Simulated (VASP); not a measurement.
# LiNbF6 (P1) in VASP: single point with PBEsol

Aim: the single point of LiNbF6 with PBEsol.

Everything below comes from runs of VASP 6.6.1. Logs are shortened: lines on timing, memory, paths and dates and some standing lists are left out, and cuts for length are marked.

## Step 1: The cell of the first run

The typed cell holds 8 atoms: a = 5.430 Å, b = 5.430 Å, c = 5.430 Å, α = 56.19°, β = 56.19°, γ = 56.19°.

## Step 2: Single point, PBEsol

INCAR

```
SYSTEM = LiNbF6
PREC = Accurate
ENCUT = 650
EDIFF = 1E-6
ISMEAR = 0
SIGMA = 0.01
LREAL = .FALSE.
LASPH = .TRUE.
NELM = 120
ALGO = Normal
ISIF = 2
LWAVE = .FALSE.
LCHARG = .FALSE.
GGA = PS
NBANDS = 39
GGA_COMPAT = .FALSE.
```

KPOINTS

```
Automatic mesh
0
G
  2 2 2
  0 0 0
```

POSCAR

```
LiNbF6
1.0
    2.5573170000      1.4764680000      4.5570030000
   -2.5573170000      1.4764680000      4.5570030000
    0.0000000000     -2.9529360000      4.5570030000
Li Nb F
1 1 6
Direct
    0.4831143644      0.5131043891      0.4999136827
   -0.0008977669      0.0002194195     -0.0020449337
    0.1316735192      0.7561917154      0.3602579288
    0.3684682208      0.1185852379      0.7628833967
    0.7501797286      0.3631940714      0.1277680206
    0.8727453905      0.2461507994      0.6324232627
    0.6395059524      0.8758079048      0.2437721035
    0.2479850678      0.6342101623      0.8829273736
```

Potentials or basis: VASP PAW PBE potentials, release 64 (Li_sv, Nb_sv, F).

Launch:

```bash
$ cat potpaw_PBE.64/Li_sv/POTCAR potpaw_PBE.64/Nb_sv/POTCAR potpaw_PBE.64/F/POTCAR > POTCAR
$ mpirun -np 1 vasp_std > vasp.out
```

OUTCAR:

```text
SYSTEM = LiNbF6
   PREC = Accurate
   ENCUT = 650
   EDIFF = 1E-6
   ISMEAR = 0
   LREAL = .FALSE.
   LASPH = .TRUE.
   NELM = 120
   ISIF = 2
   GGA = PS

 ion  position               nearest neighbor table
   1  0.483  0.513  0.500-   3 1.91   8 2.01   7 2.01   5 2.03   4 2.03   6 2.05
   2  0.999  0.000  0.998-   7 1.90   8 1.90   5 1.93   4 1.93   6 1.93   3 1.94
   3  0.132  0.756  0.360-   1 1.91   2 1.94
   4  0.368  0.119  0.763-   2 1.93   1 2.03
   5  0.750  0.363  0.128-   2 1.93   1 2.03
   6  0.873  0.246  0.632-   2 1.93   1 2.05
   7  0.640  0.876  0.244-   2 1.90   1 2.01
   8  0.248  0.634  0.883-   2 1.90   1 2.01

  LATTYP: Found a trigonal (rhomboedric) cell.
 ALAT       =     5.4301108953
 COS(alpha) =     0.5564098873

  Lattice vectors:

 A1 = (   2.5573170000,   1.4764680000,   4.5570030000)
 A2 = (  -2.5573170000,   1.4764680000,   4.5570030000)
 A3 = (   0.0000000000,  -2.9529360000,   4.5570030000)

Analysis of symmetry for initial positions (statically):
=====================================================================
 Subroutine PRICEL returns:
 Original cell was already a primitive cell.

 Routine SETGRP: Setting up the symmetry group for a
 trigonal (rhombohedral) supercell.

 Subroutine GETGRP returns: Found  1 space group operations
 (whereof  1 operations were pure point group operations)
 out of a pool of 12 trial point group operations.

The static configuration has the point symmetry C_1 .

Analysis of symmetry for dynamics (positions and initial velocities):
=====================================================================
 Subroutine PRICEL returns:
 Original cell was already a primitive cell.

 Routine SETGRP: Setting up the symmetry group for a
 trigonal (rhombohedral) supercell.

 Subroutine GETGRP returns: Found  1 space group operations
 (whereof  1 operations were pure point group operations)
 out of a pool of 12 trial point group operations.

The dynamic configuration has the point symmetry C_1 .

 Subroutine INISYM returns: Found  1 space group operations
 (whereof  1 operations are pure point group operations),
 and found     1 'primitive' translations

----------------------------------------------------------------------------------------

                                     Primitive cell

  volume of cell :     103.2379

[... 87 lines left out ...]
   IBRION =     -1    ionic relax: 0-MD 1-quasi-New 2-CG
   NFREE  =      0    steps in history (QN), initial steepest desc. (CG)
   ISIF   =      2    stress and relaxation
   ISYM   =      2    0-nonsym 1-usesym 2-fastsym
   POTIM  = 0.5000    time-step for ionic-motion
   TEBEG  =    0.0;   TEEND  =   0.0 temperature during run
   PSTRESS=    0.0 pullay stress
   NELECT =      58.0000    total number of electrons
   NUPDOWN=      -1.0000    fix difference up-down
   EMIN   =  10.00;   EMAX   =-10.00  energy-range for DOS
   EFERMI =   0.00;   METHOD = LEGACY
   ISMEAR =     0;   SIGMA  =   0.01  broadening in eV -4-tet -1-fermi 0-gaus
   EFERMI_NEDOS =   21; number of points for ismear=-14 and -15
   IALGO  =     38    algorithm
   IMIX   =      4    mixing-type and parameters
     AMIX     =   0.40;   BMIX     =  1.00
     AMIX_MAG =   1.60;   BMIX_MAG =  1.00
  volume/ion in A,a.u.               =      12.90        87.09
  Fermi-wavevector in a.u.,A,eV,Ry     =   1.350842  2.552721 24.827546  1.824773
  Thomas-Fermi vector in A             =   2.478313
   LORBIT       =      0    0 simple, 1 ext, 2 COOP (PROOUT), +10 PAW based schemes
   GGA     = PS    functional components
   LHFCALC =     F    Hartree Fock is set to
   AEXX    =    0.0000 exact exchange contribution
   IVDW    =     0    specifies the selected vdW correction
   LEPSILON=     F    determine dielectric tensor
   LRPA    =     F    only Hartree local field effects (RPA)
 non-spin polarized calculation
 Gauss-broadening in eV      SIGMA  =   0.01
  energy-cutoff  :      650.00
  volume of cell :      103.24
 maximum number of plane-waves:      3898
 NGX is ok and might be reduce to    48
   NGX = 23   NGY = 23   NGZ = 23

 number of electron      58.0000000 magnetization

 Free energy of the ion-electron system (eV)
  ---------------------------------------------------
  ext. energy  EPLUGINS =         0.00000000
  ---------------------------------------------------
  free energy    TOTEN  =       -49.74235843 eV

  energy without entropy =      -49.74235843  energy(sigma->0) =      -49.74235843

 E-fermi :  -2.1916     XC(G=0):  -9.2580

 val. band max:       -2.3848594046   @ k =   0.0000   0.0000   0.0000
 cond. band min:       2.9254065592   @ k =   0.0000   0.5000   0.0000
 fundamental gap:      5.3102659638
 Fermi energy:        -2.1916261055

 k-point     1 :       0.0000    0.0000    0.0000
  band No.  band energies     occupation
      1     -56.0063      2.00000
      2     -41.9966      2.00000
      3     -32.3339      2.00000
      4     -32.3267      2.00000
      5     -32.2682      2.00000
      6     -22.5092      2.00000
[... 325 lines left out ...]
     38      13.5101      0.00000
     39      13.6793      0.00000

------------------------ aborting loop because EDIFF is reached ----------------------------------------

  FORCE on cell =-STRESS in cart. coord.  units (eV):
  Direction    XX          YY          ZZ          XY          YZ          ZX
  --------------------------------------------------------------------------------------
  -------------------------------------------------------------------------------------
  Total       -1.9360296     -1.6577952     -1.7399572      0.3869817      0.4840970     -0.5419052
  in kB      -30.0457747    -25.7277786    -27.0028732      6.0056746      7.5128336     -8.4099758
  external PRESSURE =     -27.5921422 kB  Pullay stress =       0.0000000 kB

 VOLUME and BASIS-vectors are now :
 -----------------------------------------------------------------------------
  energy-cutoff  :      650.00
  volume of cell :      103.24
      direct lattice vectors                 reciprocal lattice vectors
     2.557317000  1.476468000  4.557003000     0.195517411  0.112882004  0.073147490
    -2.557317000  1.476468000  4.557003000    -0.195517411  0.112882004  0.073147490
     0.000000000 -2.952936000  4.557003000     0.000000000 -0.225764008  0.073147490

 POSITION                                       TOTAL-FORCE (eV/Angst)
 -----------------------------------------------------------------------------------
     -0.07669     -0.00533      6.81788         0.219629     -0.009810      0.016293
      2.55446     -1.47143      9.10160        -0.311369      0.334690      0.611544
     -1.59709      0.24709      5.68770        -0.474336      0.346086     -0.473310
      0.63903     -1.53363      5.69597        -0.399330     -0.416790     -0.476896
      0.98964      1.26657      5.65589         0.616789      0.110078     -0.377562
      1.60240     -0.21549      7.98077         0.476711     -0.542653      0.566427
     -0.60430      1.51747      8.01616         0.113610      0.123159      0.130924
     -0.98770     -1.30469      8.04367        -0.241705      0.055242      0.002581
 -----------------------------------------------------------------------------------
    total drift:                                0.000007      0.000388      0.000332

  FREE ENERGIE OF THE ION-ELECTRON SYSTEM (eV)
  ---------------------------------------------------
  free  energy   TOTEN  =       -49.7423584300 eV

  energy  without entropy=      -49.7423584300  energy(sigma->0) =      -49.74235843
```

Wall time 89 s (1 thread of Intel Xeon 8481C, shared host); peak memory 0.32 GiB.

Results:

```
Free energy            : -49.7424 eV
Pressure               : -2.8 GPa
Largest force          : 0.918 eV/Å
Band gap on the k mesh : 5.31 eV (least direct gap 5.37 eV)
```

Forces on the atoms (eV/Å):
```
Li   0.220 -0.010  0.016
Nb  -0.311  0.335  0.612
F   -0.474  0.346 -0.473
F   -0.399 -0.417 -0.477
F    0.617  0.110 -0.378
F    0.477 -0.543  0.566
F    0.114  0.123  0.131
F   -0.242  0.055  0.003
```

Levels at points of the mesh, in eV from the valence-band top:
```tsv
k point	band 26	band 27	band 28	band 29	band 30	band 31	band 32	band 33
(0.00, 0.00, 0.00)	-0.29	-0.22	-0.02	0.00	5.40	5.42	5.47	8.93
(0.50, 0.00, 0.00)	-0.28	-0.18	-0.18	-0.06	5.32	5.42	5.46	9.16
(0.00, 0.50, 0.00)	-0.32	-0.23	-0.16	-0.06	5.31	5.37	5.52	9.35
(0.00, 0.00, 0.50)	-0.30	-0.23	-0.16	-0.06	5.33	5.42	5.45	9.22
(0.50, 0.50, 0.00)	-0.30	-0.27	-0.23	-0.04	5.39	5.41	5.53	9.25
(0.50, 0.00, 0.50)	-0.35	-0.26	-0.23	-0.03	5.39	5.46	5.49	9.19
(0.00, 0.50, 0.50)	-0.30	-0.25	-0.23	-0.04	5.39	5.40	5.54	9.30
(0.50, 0.50, 0.50)	-0.36	-0.31	-0.12	-0.10	5.45	5.49	5.53	9.40
```

Caveat: the k points lie up to 0.75 Å⁻¹ apart; the PAW data sets were made with another functional, which shifts forces and pressure a little.
